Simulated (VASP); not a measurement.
# EuZn (Pm-3m) in VASP: further runs, part 2 of 2

VASP 6.6.1. The steps go on from the part before.

## Step 6: Single point, LDA, collinear spin, ferromagnetic start (volume scaled by 0.82)

INCAR reads:

```
ALGO     = Normal         # electronic algorithm
EDIFF    = 1E-6           # SCF threshold, eV
ENCUT    = 520            # plane-wave cutoff, eV
GGA      = CA             # functional
ISIF     = 2              # what is computed and relaxed
ISMEAR   = -1             # smearing method
ISPIN    = 2              # spin polarisation
LASPH    = True           # aspherical terms in the spheres
LCHARG   = True           # write CHGCAR
LELF     = True           # ELF
LMAXMIX  = 6              # l up to which the mixer works
LORBIT   = 11             # projections on sites
LREAL    = False          # projectors in reciprocal space
LVHAR    = True         
LWAVE    = False          # write WAVECAR
MAGMOM   = 7 0            # initial moments
NBANDS   = 26             # bands
NELM     = 150            # most SCF steps
PREC     = Accurate       # precision mode
SIGMA    = 0.08           # smearing width, eV
```

KPOINTS reads:

```
k-points
0
Gamma
  9 9 9
```

POSCAR reads:

```
EuZn
1.0
    3.5642505381      0.0000000000      0.0000000000
    0.0000000000      3.5642505381      0.0000000000
    0.0000000000      0.0000000000      3.5642505381
Eu Zn
1 1
Direct
    0.0000000000      0.0000000000      0.0000000000
    0.5000000000      0.5000000000      0.5000000000
```

Potentials or basis: VASP PAW PBE potentials, release 64 (Eu, Zn).

On the command line:

```
$ cat potpaw_PBE.64/Eu/POTCAR potpaw_PBE.64/Zn/POTCAR > POTCAR
$ mpirun -np 1 vasp_std > vasp.out
```

OUTCAR:

```text
EDIFF = 1E-6
   ENCUT = 520
   GGA = CA
   ISIF = 2
   ISMEAR = -1
   ISPIN = 2
   LASPH = True
   LORBIT = 11
   LREAL = False
   NELM = 150
   PREC = Accurate

 ion  position               nearest neighbor table
   1  0.000  0.000  0.000-   2 3.09   2 3.09   2 3.09   2 3.09   2 3.09   2 3.09   2 3.09   2 3.09

   2  0.500  0.500  0.500-   1 3.09   1 3.09   1 3.09   1 3.09   1 3.09   1 3.09   1 3.09   1 3.09

  LATTYP: Found a simple cubic cell.
 ALAT       =     3.5642505381

  Lattice vectors:

 A1 = (   3.5642505381,   0.0000000000,   0.0000000000)
 A2 = (   0.0000000000,   3.5642505381,   0.0000000000)
 A3 = (   0.0000000000,   0.0000000000,   3.5642505381)

Analysis of symmetry for initial positions (statically):
=====================================================================
 Subroutine PRICEL returns:
 Original cell was already a primitive cell.

 Routine SETGRP: Setting up the symmetry group for a
 simple cubic supercell.

 Subroutine GETGRP returns: Found 48 space group operations
 (whereof 48 operations were pure point group operations)
 out of a pool of 48 trial point group operations.

The static configuration has the point symmetry O_h .

Analysis of symmetry for dynamics (positions and initial velocities):
=====================================================================
 Subroutine PRICEL returns:
 Original cell was already a primitive cell.

 Routine SETGRP: Setting up the symmetry group for a
 simple cubic supercell.

 Subroutine GETGRP returns: Found 48 space group operations
 (whereof 48 operations were pure point group operations)
 out of a pool of 48 trial point group operations.

The dynamic configuration has the point symmetry O_h .

Analysis of structural, dynamic, and magnetic symmetry:
=====================================================================
 Subroutine PRICEL returns:
 Original cell was already a primitive cell.

 Routine SETGRP: Setting up the symmetry group for a
 simple cubic supercell.

 Subroutine GETGRP returns: Found 48 space group operations
 (whereof 48 operations were pure point group operations)
 out of a pool of 48 trial point group operations.

The overall configuration has the point symmetry O_h .

 Subroutine INISYM returns: Found 48 space group operations
 (whereof 48 operations are pure point group operations),
 and found     1 'primitive' translations

----------------------------------------------------------------------------------------

                                     Primitive cell

  volume of cell :      45.2798

  direct lattice vectors                    reciprocal lattice vectors
     3.564250538  0.000000000  0.000000000     0.280563891  0.000000000  0.000000000
     0.000000000  3.564250538  0.000000000     0.000000000  0.280563891  0.000000000
     0.000000000  0.000000000  3.564250538     0.000000000  0.000000000  0.280563891

  length of vectors
     3.564250538  3.564250538  3.564250538     0.280563891  0.280563891  0.280563891

  position of ions in fractional coordinates (direct lattice)
     0.000000000  0.000000000  0.000000000
     0.500000000  0.500000000  0.500000000

  ion indices of the primitive-cell ions
   primitive index   ion index
                 1           1
                 2           2

[... 60 lines left out ...]
   NGXF,Y,Z  is equivalent  to a cutoff of  26.12, 26.12, 26.12 a.u.
 SYSTEM =  unknown system
   PREC   = accura    normal or accurate (medium, high low for compatibility)
   ISTART =      0    job   : 0-new  1-cont  2-samecut
   ICHARG =      2    charge: 1-file 2-atom 10-const
   ISPIN  =      2    spin polarized calculation?
   LNONCOLLINEAR =      F non collinear calculations
   LSORBIT =      F    spin-orbit coupling
   LASPH  =      T    aspherical Exc in radial PAW
   ENCUT  =  520.0 eV  38.22 Ry    6.18 a.u.   6.63  6.63  6.63*2*pi/ulx,y,z
   NELM   =    150;   NELMIN=  2; NELMDL= -5     # of ELM steps
   EDIFF  = 0.1E-05   stopping-criterion for ELM
   LREAL  =      F    real-space projection
   EDIFFG = 0.1E-04   stopping-criterion for IOM
   NSW    =      0    number of steps for IOM
   IBRION =     -1    ionic relax: 0-MD 1-quasi-New 2-CG
   NFREE  =      0    steps in history (QN), initial steepest desc. (CG)
   ISIF   =      2    stress and relaxation
   ISYM   =      2    0-nonsym 1-usesym 2-fastsym
   POTIM  = 0.5000    time-step for ionic-motion
   TEBEG  =    0.0;   TEEND  =   0.0 temperature during run
   PSTRESS=    0.0 pullay stress
   NELECT =      29.0000    total number of electrons
   NUPDOWN=      -1.0000    fix difference up-down
   EMIN   =  10.00;   EMAX   =-10.00  energy-range for DOS
   EFERMI =   0.00;   METHOD = LEGACY
   ISMEAR =    -1;   SIGMA  =   0.08  broadening in eV -4-tet -1-fermi 0-gaus
   EFERMI_NEDOS =   21; number of points for ismear=-14 and -15
   IALGO  =     38    algorithm
   IMIX   =      4    mixing-type and parameters
     AMIX     =   0.40;   BMIX     =  1.00
     AMIX_MAG =   1.60;   BMIX_MAG =  1.00
  volume/ion in A,a.u.               =      22.64       152.78
  Fermi-wavevector in a.u.,A,eV,Ry     =   1.411148  2.666683 27.093813  1.991339
  Thomas-Fermi vector in A             =   2.533029
   LORBIT       =     11    0 simple, 1 ext, 2 COOP (PROOUT), +10 PAW based schemes
   GGA     = CA    functional components
   LHFCALC =     F    Hartree Fock is set to
   AEXX    =    0.0000 exact exchange contribution
   IVDW    =     0    specifies the selected vdW correction
   LEPSILON=     F    determine dielectric tensor
   LRPA    =     F    only Hartree local field effects (RPA)
 spin polarized calculation
  energy-cutoff  :      520.00
  volume of cell :       45.28
 maximum number of plane-waves:      1237
 NGX is ok and might be reduce to    28
   NGX = 13   NGY = 13   NGZ = 13

 number of electron      29.0000008 magnetization       6.9632255

 Free energy of the ion-electron system (eV)
  ---------------------------------------------------
  ext. energy  EPLUGINS =         0.00000000
  ---------------------------------------------------
  free energy    TOTEN  =       -13.92398709 eV

  energy without entropy =      -13.86631126  energy(sigma->0) =      -13.89514918

 E-fermi :   2.8581     XC(G=0): -11.0474

 val. band max:        2.8484696952   @ k =   0.4444   0.4444   0.0000
 cond. band min:       2.8664447431   @ k =   0.4444   0.4444   0.1111
 fundamental gap:      0.0179750479
 Fermi energy:         2.8581222197

 spin component 1

 k-point     1 :       0.0000    0.0000    0.0000
  band No.  band energies     occupation
      1     -38.2086      1.00000
      2     -16.8630      1.00000
      3     -16.8630      1.00000
      4     -16.8630      1.00000
      5      -4.4830      1.00000
      6      -4.4830      1.00000
[... 685 lines left out ...]
     25      11.4584      0.00000
     26      12.6239      0.00000

 [... further k-points ...]

 spin component 2

 k-point     1 :       0.0000    0.0000    0.0000
  band No.  band energies     occupation
      1     -35.4616      1.00000
      2     -14.7761      1.00000
      3     -14.7761      1.00000
      4     -14.7761      1.00000
      5      -4.4564      1.00000
      6      -4.4564      1.00000
[... 685 lines left out ...]
     25      12.3737      0.00000
     26      13.3984      0.00000

 [... further k-points ...]
[... 5 lines left out ...]
  --------------------------------------------------------------------------------------
  -------------------------------------------------------------------------------------
  Total        0.1993868      0.1993868      0.1993868      0.0000000      0.0000000      0.0000000
  in kB        7.0550843      7.0550843      7.0550843      0.0000000      0.0000000      0.0000000
  external PRESSURE =       7.0550843 kB  Pullay stress =       0.0000000 kB

 VOLUME and BASIS-vectors are now :
 -----------------------------------------------------------------------------
  energy-cutoff  :      520.00
  volume of cell :       45.28
      direct lattice vectors                 reciprocal lattice vectors
     3.564250538  0.000000000  0.000000000     0.280563891  0.000000000  0.000000000
     0.000000000  3.564250538  0.000000000     0.000000000  0.280563891  0.000000000
     0.000000000  0.000000000  3.564250538     0.000000000  0.000000000  0.280563891

 POSITION                                       TOTAL-FORCE (eV/Angst)
 -----------------------------------------------------------------------------------
      0.00000      0.00000      0.00000         0.000000      0.000000      0.000000
      1.78213      1.78213      1.78213         0.000000      0.000000      0.000000
 -----------------------------------------------------------------------------------
    total drift:                                0.000000      0.000000      0.000000

  FREE ENERGIE OF THE ION-ELECTRON SYSTEM (eV)
  ---------------------------------------------------
  free  energy   TOTEN  =       -13.9239870950 eV

  energy  without entropy=      -13.8663112614  energy(sigma->0) =      -13.89514918

 total charge

# of ion       s       p       d       f       tot
--------------------------------------------------
    1        2.070   5.665   0.459   6.541  14.734
    2        0.742   0.391   9.695   0.000  10.828
--------------------------------------------------
tot          2.812   6.056  10.154   6.541  25.562

 magnetization (x)

# of ion       s       p       d       f       tot
--------------------------------------------------
    1        0.000  -0.073   0.103   6.511   6.541
    2       -0.014   0.027   0.007   0.000   0.021
--------------------------------------------------
tot         -0.013  -0.046   0.110   6.511   6.563
```

Run time: 91 s. Hardware: 1 thread of AMD EPYC 7R43 (Zen 3), shared host; peak memory 0.17 GiB.

Results:

| Quantity | Value |
| --- | --- |
| Free energy | -13.9240 eV |
| Pressure | 0.7 GPa |
| Band gap on the k mesh | zero (filled and empty bands overlap) |
| Net moment | 6.96 μB per cell |
| Site moments | Eu +6.54; Zn +0.02 μB |
| Valence electrons inside the program's atomic spheres | Eu 14.73; Zn 10.83 |

Levels at points of the mesh, in eV from the Fermi level:
Spin up:
```
           k point  band 16  band 17  band 18  band 19  band 20  band 21
(0.00, 0.00, 0.00)    -0.45    -0.37     0.04     0.04     5.24     5.24
```
Spin down:
| k point | band 8 | band 9 | band 10 | band 11 | band 12 | band 13 | band 14 | band 15 |
| --- | --- | --- | --- | --- | --- | --- | --- | --- |
| (0.00, 0.00, 0.00) | -7.12 | -7.12 | -6.69 | 0.73 | 0.73 | 3.41 | 3.41 | 3.41 |

Caveat: the PAW data sets were made with another functional, which shifts forces and pressure a little; spin-orbit coupling is left out, which moves the levels of the heavy elements; without U or exact exchange the f levels are misplaced, which can shift volumes.

## Step 7: Overview

```tsv
cell	gap on the mesh (eV)	pressure (GPa)	moment (μB)
a = 3.381 Å, 2 atoms	none	11.9	6.93
a = 3.475 Å, 2 atoms	none	5.2	6.95
a = 3.564 Å, 2 atoms	none	0.7	6.96
```

Alike in all rows: task single point; level LDA; potentials or basis VASP PAW PBE potentials, release 64 (Eu, Zn); spin collinear, ferromagnetic start; k mesh 9 × 9 × 9; cutoff (eV) 520; smearing fermi-dirac 0.08 eV.

Caveats: the PAW data sets were made with another functional, which shifts forces and pressure a little; spin-orbit coupling is left out, which moves the levels of the heavy elements; without U or exact exchange the f levels are misplaced, which can shift volumes.

Total energies depend on the potentials used, so only differences within one code and one set of settings carry meaning.
